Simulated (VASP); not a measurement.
# BaMg2Sb2 (P-3m1) in VASP: a series of runs

The runs below take BaMg2Sb2 through single point, with r2SCAN.

All numbers are computed with VASP 6.6.1; they aren't measurements. Logs are shortened: lines on timing, memory, paths and dates and some standing lists are left out, and cuts for length are marked.

### 1 The cell of the first run

The structure is trigonal, space group P-3m1 (No. 164). The conventional cell has a = 4.082 Å, b = 4.082 Å, c = 6.700 Å, α = 90.00°, β = 90.00°, γ = 120.00°. Within 3.8 Å of Ba (site symmetry -3m) lie 6 Sb at 2.91 Å and 6 Mg at 3.44 Å. Within 3.3 Å of Mg (site symmetry 3m) lie 4 Sb at 2.49 to 2.50 Å and 3 Mg at 2.91 Å. Within 3.3 Å of Sb (site symmetry 3m) lie 4 Mg at 2.49 to 2.50 Å and 3 Ba at 2.91 Å.

### 2 Single point, r2SCAN

Contents of POSCAR:

```
BaMg2Sb2
1.0
    4.0820139223      0.0000000000      0.0000000000
   -2.0410069612      3.5351277553      0.0000000000
    0.0000000000      0.0000000000      6.6995433723
Ba Mg Sb
1 2 2
Direct
    0.0000000000      0.0000000000      0.0000000000
    0.3333333333      0.6666666667      0.6269602280
    0.6666666667      0.3333333333      0.3730397720
    0.3333333333      0.6666666667      0.2535478853
    0.6666666667      0.3333333333      0.7464521147
```

Contents of INCAR.step1:

```
SYSTEM = BaMg2Sb2
PREC = Accurate
ENCUT = 660
ISMEAR = 0
SIGMA = 0.02
LREAL = .FALSE.
LASPH = .TRUE.
NELM = 120
NBANDS = 20
GGA = PE
ALGO = Normal
EDIFF = 1E-5
LWAVE = .TRUE.
LCHARG = .FALSE.
GGA_COMPAT = .FALSE.
```

Contents of INCAR.step2:

```
SYSTEM = BaMg2Sb2
PREC = Accurate
ENCUT = 660
EDIFF = 1E-6
ISMEAR = 0
SIGMA = 0.02
LREAL = .FALSE.
LASPH = .TRUE.
NELM = 120
ALGO = Normal
ISIF = 2
LWAVE = .FALSE.
LCHARG = .FALSE.
METAGGA = R2SCAN
LMIXTAU = .TRUE.
NBANDS = 20
ISTART = 1
GGA_COMPAT = .FALSE.
```

Contents of KPOINTS:

```
regular mesh
0
G
  6 6 4
  0 0 0
```

Potentials or basis: VASP PAW PBE potentials, release 64 (Ba_sv, Mg, Sb).

Command:

```bash
cat potpaw_PBE.64/Ba_sv/POTCAR potpaw_PBE.64/Mg/POTCAR potpaw_PBE.64/Sb/POTCAR > POTCAR
cp INCAR.step1 INCAR
mpirun -np 1 vasp_std > vasp.out
cp INCAR.step2 INCAR
mpirun -np 1 vasp_std > vasp.out
```

OUTCAR:

```text
SYSTEM = BaMg2Sb2
   PREC = Accurate
   ENCUT = 660
   EDIFF = 1E-6
   ISMEAR = 0
   LREAL = .FALSE.
   LASPH = .TRUE.
   NELM = 120
   ISIF = 2
   METAGGA = R2SCAN
   ISTART = 1

 ion  position               nearest neighbor table
   1  0.000  0.000  0.000-   4 2.91   5 2.91   5 2.91   4 2.91   5 2.91   4 2.91   2 3.44   3 3.44
                             2 3.44   3 3.44   3 3.44   2 3.44
   2  0.333  0.667  0.627-   5 2.49   5 2.49   5 2.49   4 2.50   3 2.91   3 2.91   3 2.91   1 3.44
                             1 3.44   1 3.44
   3  0.667  0.333  0.373-   4 2.49   4 2.49   4 2.49   5 2.50   2 2.91   2 2.91   2 2.91   1 3.44
                             1 3.44   1 3.44
   4  0.333  0.667  0.254-   3 2.49   3 2.49   3 2.49   2 2.50   1 2.91   1 2.91   1 2.91
   5  0.667  0.333  0.746-   2 2.49   2 2.49   2 2.49   3 2.50   1 2.91   1 2.91   1 2.91

  LATTYP: Found a hexagonal cell.
 ALAT       =     4.0820139223
 C/A-ratio  =     1.6412348169

  Lattice vectors:

 A1 = (   4.0820139223,   0.0000000000,   0.0000000000)
 A2 = (  -2.0410069612,   3.5351277553,   0.0000000000)
 A3 = (   0.0000000000,   0.0000000000,   6.6995433723)

Analysis of symmetry for initial positions (statically):
=====================================================================
 Subroutine PRICEL returns:
 Original cell was already a primitive cell.

 Routine SETGRP: Setting up the symmetry group for a
 hexagonal supercell.

 Subroutine GETGRP returns: Found 12 space group operations
 (whereof 12 operations were pure point group operations)
 out of a pool of 24 trial point group operations.

The static configuration has the point symmetry D_3d.

Analysis of symmetry for dynamics (positions and initial velocities):
=====================================================================
 Subroutine PRICEL returns:
 Original cell was already a primitive cell.

 Routine SETGRP: Setting up the symmetry group for a
 hexagonal supercell.

 Subroutine GETGRP returns: Found 12 space group operations
 (whereof 12 operations were pure point group operations)
 out of a pool of 24 trial point group operations.

The dynamic configuration has the point symmetry D_3d.

 Subroutine INISYM returns: Found 12 space group operations
 (whereof 12 operations are pure point group operations),
 and found     1 'primitive' translations

----------------------------------------------------------------------------------------

                                     Primitive cell

  volume of cell :      96.6774

  direct lattice vectors                    reciprocal lattice vectors
     4.082013922  0.000000000  0.000000000     0.244977116  0.141437604  0.000000000
    -2.041006961  3.535127755  0.000000000     0.000000000  0.282875208  0.000000000
     0.000000000  0.000000000  6.699543372     0.000000000  0.000000000  0.149263904

  length of vectors
     4.082013922  4.082013922  6.699543372     0.282875208  0.282875208  0.149263904

  position of ions in fractional coordinates (direct lattice)
     0.000000000  0.000000000  0.000000000
     0.333333333  0.666666667  0.626960228
     0.666666667  0.333333333  0.373039772
     0.333333333  0.666666667  0.253547885
     0.666666667  0.333333333  0.746452115

  ion indices of the primitive-cell ions
   primitive index   ion index
                 1           1
                 2           2
                 3           3
                 4           4
                 5           5

----------------------------------------------------------------------------------------

 KPOINTS: regular mesh

Automatic generation of k-mesh.
 Grid dimensions read from file:
 generate k-points for:    6    6    4

 Generating k-lattice:

  Cartesian coordinates                     Fractional coordinates (reciprocal lattice)
     0.040829519  0.023572934  0.000000000     0.166666667  0.000000000  0.000000000
     0.000000000  0.047145868  0.000000000     0.000000000  0.166666667  0.000000000
     0.000000000  0.000000000  0.037315976     0.000000000  0.000000000  0.250000000

  Length of vectors
     0.047145868  0.047145868  0.037315976

  Shift w.r.t. Gamma in fractional coordinates (k-lattice)
     0.000000000  0.000000000  0.000000000

 Subroutine IBZKPT returns following result:
 ===========================================

 Found     24 irreducible k-points:

 Following reciprocal coordinates:
            Coordinates               Weight
  0.000000  0.000000  0.000000      1.000000
  0.166667  0.000000  0.000000      6.000000
  0.333333  0.000000  0.000000      6.000000
  0.500000  0.000000  0.000000      3.000000
  0.166667  0.166667  0.000000      6.000000
  0.333333  0.166667  0.000000     12.000000
[... 16 lines left out ...]
  0.333333  0.166667  0.500000     12.000000
  0.333333  0.333333  0.500000      2.000000
   k-points           NKPTS =     24   k-points in BZ     NKDIM =     24   number of bands    NBANDS=     20
   number of dos      NEDOS =    301   number of ions     NIONS =      5
   total plane-waves  NPLWV =  72576
   dimension x,y,z NGX =    36 NGY =   36 NGZ =   56
   dimension x,y,z NGXF=    72 NGYF=   72 NGZF=  112
   ions per type =               1   2   2
   NGX,Y,Z   is equivalent  to a cutoff of  14.66, 14.66, 13.90 a.u.
   NGXF,Y,Z  is equivalent  to a cutoff of  29.32, 29.32, 27.79 a.u.
 SYSTEM =  BaMg2Sb2
   PREC   = accura    normal or accurate (medium, high low for compatibility)
   ISTART =      1    job   : 0-new  1-cont  2-samecut
   ICHARG =      0    charge: 1-file 2-atom 10-const
   ISPIN  =      1    spin polarized calculation?
   LNONCOLLINEAR =      F non collinear calculations
   LSORBIT =      F    spin-orbit coupling
   LASPH  =      T    aspherical Exc in radial PAW
   ENCUT  =  660.0 eV  48.51 Ry    6.96 a.u.   8.55  8.55 14.03*2*pi/ulx,y,z
   NELM   =    120;   NELMIN=  2; NELMDL=  0     # of ELM steps
   EDIFF  = 0.1E-05   stopping-criterion for ELM
   LREAL  =      F    real-space projection
   EDIFFG = 0.1E-04   stopping-criterion for IOM
   NSW    =      0    number of steps for IOM
   IBRION =     -1    ionic relax: 0-MD 1-quasi-New 2-CG
   NFREE  =      0    steps in history (QN), initial steepest desc. (CG)
   ISIF   =      2    stress and relaxation
   ISYM   =      2    0-nonsym 1-usesym 2-fastsym
   POTIM  = 0.5000    time-step for ionic-motion
   TEBEG  =    0.0;   TEEND  =   0.0 temperature during run
   PSTRESS=    0.0 pullay stress
   NELECT =      24.0000    total number of electrons
   NUPDOWN=      -1.0000    fix difference up-down
   EMIN   =  10.00;   EMAX   =-10.00  energy-range for DOS
   EFERMI =   0.00;   METHOD = LEGACY
   ISMEAR =     0;   SIGMA  =   0.02  broadening in eV -4-tet -1-fermi 0-gaus
   EFERMI_NEDOS =   21; number of points for ismear=-14 and -15
   IALGO  =     38    algorithm
   IMIX   =      4    mixing-type and parameters
     AMIX     =   0.40;   BMIX     =  1.00
     AMIX_MAG =   1.60;   BMIX_MAG =  1.00
  volume/ion in A,a.u.               =      19.34       130.48
  Fermi-wavevector in a.u.,A,eV,Ry     =   1.028893  1.944326 14.403417  1.058621
  Thomas-Fermi vector in A             =   2.162913
   LORBIT       =      0    0 simple, 1 ext, 2 COOP (PROOUT), +10 PAW based schemes
   METAGGA = R2SCAN    functional components
   LHFCALC =     F    Hartree Fock is set to
   AEXX    =    0.0000 exact exchange contribution
   IVDW    =     0    specifies the selected vdW correction
   LEPSILON=     F    determine dielectric tensor
   LRPA    =     F    only Hartree local field effects (RPA)
 non-spin polarized calculation
 Gauss-broadening in eV      SIGMA  =   0.02
  energy-cutoff  :      660.00
  volume of cell :       96.68
 maximum number of plane-waves:      3767
 NGX is ok and might be reduce to    36
   NGX = 17   NGY = 17   NGZ = 29

 number of electron      24.0000000 magnetization

 Free energy of the ion-electron system (eV)
  ---------------------------------------------------
  ext. energy  EPLUGINS =         0.00000000
  ---------------------------------------------------
  free energy    TOTEN  =       -82.59179077 eV

  energy without entropy =      -82.59157652  energy(sigma->0) =      -82.59168365

 E-fermi :   7.9899     XC(G=0): -11.1581

 val. band max:        7.7539538171   @ k =   0.0000   0.0000   0.0000
 cond. band min:       7.9959991515   @ k =   0.5000   0.0000   0.5000
 fundamental gap:      0.2420453343
 Fermi energy:         7.9899077476

 k-point     1 :       0.0000    0.0000    0.0000
  band No.  band energies     occupation
      1     -20.1155      2.00000
      2      -6.6625      2.00000
      3      -4.8776      2.00000
      4      -4.8776      2.00000
      5      -4.0672      2.00000
      6      -0.4804      2.00000
[... 12 lines left out ...]
     19      12.4854      0.00000
     20      12.4854      0.00000

 k-point     2 :       0.1667    0.0000    0.0000
  band No.  band energies     occupation
      1     -20.0737      2.00000
      2      -6.4710      2.00000
      3      -5.6208      2.00000
      4      -4.9665      2.00000
      5      -3.3798      2.00000
      6      -0.7793      2.00000
[... 12 lines left out ...]
     19      13.0795      0.00000
     20      13.7693      0.00000

 k-point     3 :       0.3333    0.0000    0.0000
  band No.  band energies     occupation
      1     -19.9880      2.00000
      2      -6.5165      2.00000
      3      -5.9471      2.00000
      4      -5.1355      2.00000
      5      -2.4893      2.00000
      6      -1.4041      2.00000
[... 12 lines left out ...]
     19      14.1333      0.00000
     20      15.5702      0.00000

 k-point     4 :       0.5000    0.0000    0.0000
  band No.  band energies     occupation
      1     -19.9441      2.00000
      2      -6.8423      2.00000
      3      -5.6423      2.00000
      4      -5.2160      2.00000
      5      -2.3421      2.00000
      6      -1.3560      2.00000
[... 429 lines left out ...]
 k-point    23 :       0.3333    0.1667    0.5000
  band No.  band energies     occupation
      1     -19.9441      2.00000
      2      -6.5914      2.00000
      3      -5.7783      2.00000
      4      -5.5163      2.00000
      5      -2.4240      2.00000
      6      -1.0217      2.00000
[... 12 lines left out ...]
     19      14.6060      0.00000
     20      15.4180      0.00000

 k-point    24 :       0.3333    0.3333    0.5000
  band No.  band energies     occupation
      1     -19.9222      2.00000
      2      -6.2487      2.00000
      3      -6.2487      2.00000
      4      -5.5645      2.00000
      5      -1.7374      2.00000
      6      -1.7374      2.00000
[... 12 lines left out ...]
     19      15.1852      0.00000
     20      15.7766      0.00000

------------------------ aborting loop because EDIFF is reached ----------------------------------------

  FORCE on cell =-STRESS in cart. coord.  units (eV):
  Direction    XX          YY          ZZ          XY          YZ          ZX
  --------------------------------------------------------------------------------------
  -------------------------------------------------------------------------------------
  Total       37.1894562     37.1894562     37.2158543     -0.0000000      0.0000000      0.0000000
  in kB      616.3190793    616.3190793    616.7565596     -0.0000000      0.0000000      0.0000000
  external PRESSURE =     616.4649061 kB  Pullay stress =       0.0000000 kB

 VOLUME and BASIS-vectors are now :
 -----------------------------------------------------------------------------
  energy-cutoff  :      660.00
  volume of cell :       96.68
      direct lattice vectors                 reciprocal lattice vectors
     4.082013922  0.000000000  0.000000000     0.244977116  0.141437604  0.000000000
    -2.041006961  3.535127755  0.000000000     0.000000000  0.282875208  0.000000000
     0.000000000  0.000000000  6.699543372     0.000000000  0.000000000  0.149263904

 POSITION                                       TOTAL-FORCE (eV/Angst)
 -----------------------------------------------------------------------------------
      0.00000      0.00000      0.00000         0.000000      0.000000     -0.000000
     -0.00000      2.35675      4.20035        -0.000000      0.000000      0.010139
      2.04101      1.17838      2.49920         0.000000     -0.000000     -0.010139
     -0.00000      2.35675      1.69866         0.000000     -0.000000      0.129786
      2.04101      1.17838      5.00089        -0.000000      0.000000     -0.129786
 -----------------------------------------------------------------------------------
    total drift:                               -0.000000     -0.000000      0.000000

  FREE ENERGIE OF THE ION-ELECTRON SYSTEM (eV)
  ---------------------------------------------------
  free  energy   TOTEN  =       -82.5917907743 eV

  energy  without entropy=      -82.5915765210  energy(sigma->0) =      -82.59168365
```

Run time: 3.3 min. Hardware: 1 thread of AMD EPYC 9R45 (Zen 5), shared host; peak memory 0.29 GiB.

What came out:

| Property | Result |
| --- | --- |
| Free energy | -82.5918 eV |
| Pressure | 61.6 GPa |
| Largest force | 0.130 eV/Å |
| Band gap on the k mesh | zero (bands 12 and 13 overlap by 0.08 eV) |

Forces on the atoms (eV/Å):
```
Ba   0.000  0.000  0.000
Mg   0.000  0.000  0.010
Mg   0.000  0.000 -0.010
Sb   0.000  0.000  0.130
Sb   0.000  0.000 -0.130
```

Caveat: the cell stands under pressure; the PAW data sets were made with another functional, which shifts forces and pressure a little; spin-orbit coupling is left out, which moves the levels of the heavy elements.

### 3 Single point, r2SCAN

POSCAR is that of step 2.

Contents of INCAR.step1:

```
ALGO = Normal ; EDIFF = 1E-5
ENCUT = 660 ; GGA = PE
GGA_COMPAT = F ; ISMEAR = 0
LASPH = T ; LCHARG = F
LREAL = F ; LWAVE = T
NBANDS = 20 ; NELM = 120
PREC = Accurate ; SIGMA = 0.02
```

Contents of INCAR.step2:

```
ALGO = Normal ; EDIFF = 1E-6
ENCUT = 660 ; GGA_COMPAT = F
ISIF = 2 ; ISMEAR = 0
ISTART = 1 ; LASPH = T
LCHARG = F ; LMIXTAU = T
LREAL = F ; LWAVE = F
METAGGA = R2SCAN ; NBANDS = 20
NELM = 120 ; PREC = Accurate
SIGMA = 0.02
```

Contents of KPOINTS:

```
k-points
0
Gamma
  6 6 4
```

Potentials or basis: VASP PAW PBE potentials, release 64 (Ba_sv, Mg, Sb).

Command:

```bash
cat potpaw_PBE.64/Ba_sv/POTCAR potpaw_PBE.64/Mg/POTCAR potpaw_PBE.64/Sb/POTCAR > POTCAR
cp INCAR.step1 INCAR
mpirun -np 1 vasp_std > vasp.out
cp INCAR.step2 INCAR
mpirun -np 1 vasp_std > vasp.out
```

Wall time 3.1 min (1 thread of AMD EPYC 9R45 (Zen 5), shared host); peak memory 0.29 GiB.

It converged, with:

```
Free energy            : -82.5918 eV
Pressure               : 61.6 GPa
Largest force          : 0.130 eV/Å
Band gap on the k mesh : zero (bands 12 and 13 overlap by 0.08 eV)
```

Forces on the atoms (eV/Å):
```
Ba   0.000  0.000  0.000
Mg   0.000  0.000  0.010
Mg   0.000  0.000 -0.010
Sb   0.000  0.000  0.130
Sb   0.000  0.000 -0.130
```

Levels at points of the mesh, in eV from the Fermi level:
```
           k point  band 9  band 10  band 11  band 12  band 13  band 14  band 15  band 16
(0.00, 0.00, 0.00)   -2.41    -0.24    -0.24     0.09     1.79     2.44     2.44     2.94
(0.50, 0.00, 0.00)   -3.15    -2.43    -2.07    -1.45     0.11     3.79     4.22     5.45
(0.00, 0.00, 0.50)   -2.06    -2.06    -1.05    -1.05     2.03     2.03     2.66     3.39
(0.50, 0.00, 0.50)   -3.33    -3.27    -0.64    -0.38     0.01     1.55     3.78     4.64
```

Caveat: the cell stands under pressure; the PAW data sets were made with another functional, which shifts forces and pressure a little; spin-orbit coupling is left out, which moves the levels of the heavy elements.

### 4 Single point, r2SCAN

This run uses another cell than the first one, of 22.72 Å³/atom.

Contents of POSCAR:

```
BaMg2Sb2
1.0
    4.2677430167      0.0000000000      0.0000000000
   -2.1338715084      3.6959738693      0.0000000000
    0.0000000000      0.0000000000      7.2025997821
Ba Mg Sb
1 2 2
Direct
    0.0000000000      0.0000000000      0.0000000000
    0.3333333333      0.6666666667      0.6238621062
    0.6666666667      0.3333333333      0.3761378938
    0.3333333333      0.6666666667      0.2587267110
    0.6666666667      0.3333333333      0.7412732890
```

Contents of INCAR.step1:

```
SYSTEM = BaMg2Sb2
PREC     = Accurate       ! precision mode
ENCUT    = 660            ! plane-wave cutoff, eV
ISMEAR   = 0              ! smearing method
SIGMA    = 0.02           ! smearing width, eV
LREAL    = .False.        ! projectors in reciprocal space
LASPH    = .True.         ! aspherical terms in the spheres
NELM     = 120            ! most SCF steps
NBANDS   = 20             ! bands
GGA      = PE             ! functional
ALGO     = Normal         ! electronic algorithm
EDIFF    = 1E-5           ! SCF threshold, eV
LWAVE    = .True.         ! write WAVECAR
LCHARG   = .False.        ! write CHGCAR
GGA_COMPAT= .False.
```

Contents of INCAR.step2:

```
SYSTEM = BaMg2Sb2
PREC     = Accurate       ! precision mode
ENCUT    = 660            ! plane-wave cutoff, eV
EDIFF    = 1E-6           ! SCF threshold, eV
ISMEAR   = 0              ! smearing method
SIGMA    = 0.02           ! smearing width, eV
LREAL    = .False.        ! projectors in reciprocal space
LASPH    = .True.         ! aspherical terms in the spheres
NELM     = 120            ! most SCF steps
ALGO     = Normal         ! electronic algorithm
ISIF     = 2              ! what is computed and relaxed
LWAVE    = .False.        ! write WAVECAR
LCHARG   = .True.         ! write CHGCAR
METAGGA  = R2SCAN         ! meta-GGA
LMIXTAU  = .True.       
LELF     = .True.         ! ELF
LVHAR    = .True.       
NBANDS   = 20             ! bands
ISTART   = 1            
GGA_COMPAT= .False.
```

Contents of KPOINTS:

```
regular mesh
0
Gamma
  6 6 4
  0 0 0
```

Command:

```bash
cat potpaw_PBE.64/Ba_sv/POTCAR potpaw_PBE.64/Mg/POTCAR potpaw_PBE.64/Sb/POTCAR > POTCAR
cp INCAR.step1 INCAR
mpirun -np 1 vasp_std > vasp.out
cp INCAR.step2 INCAR
mpirun -np 1 vasp_std > vasp.out
```

It took 3.2 min on 1 thread of AMD EPYC 9R45 (Zen 5), shared host; peak memory 0.32 GiB.

Results (log left out):

```
Free energy            : -87.3224 eV
Pressure               : 30.9 GPa
Largest force          : 0.083 eV/Å
Band gap on the k mesh : 0.56 eV (least direct gap 1.15 eV)
```

Forces on the atoms (eV/Å):
```
Ba   0.000  0.000  0.000
Mg   0.000  0.000 -0.005
Mg   0.000  0.000  0.005
Sb   0.000  0.000  0.083
Sb   0.000  0.000 -0.083
```

Levels at points of the mesh, in eV from the valence-band top:
```csv
k point,band 8,band 9,band 10,band 11,band 12,band 13,band 14,band 15,band 16,band 17
"(0.00, 0.00, 0.00)",-1.71,-1.71,-0.06,-0.06,0.00,1.91,2.87,2.87,2.88,3.53
"(0.50, 0.00, 0.00)",-3.48,-2.47,-1.81,-1.79,-1.68,0.56,3.52,4.07,5.03,5.54
"(0.00, 0.00, 0.50)",-2.54,-1.35,-1.35,-0.77,-0.77,2.51,2.53,2.53,3.50,5.32
"(0.50, 0.00, 0.50)",-4.18,-2.81,-2.57,-0.64,-0.57,0.58,1.85,3.84,4.24,4.46
```

Caveat: the cell stands under pressure; the PAW data sets were made with another functional, which shifts forces and pressure a little; spin-orbit coupling is left out, which moves the levels of the heavy elements. A k mesh can miss the band edges.
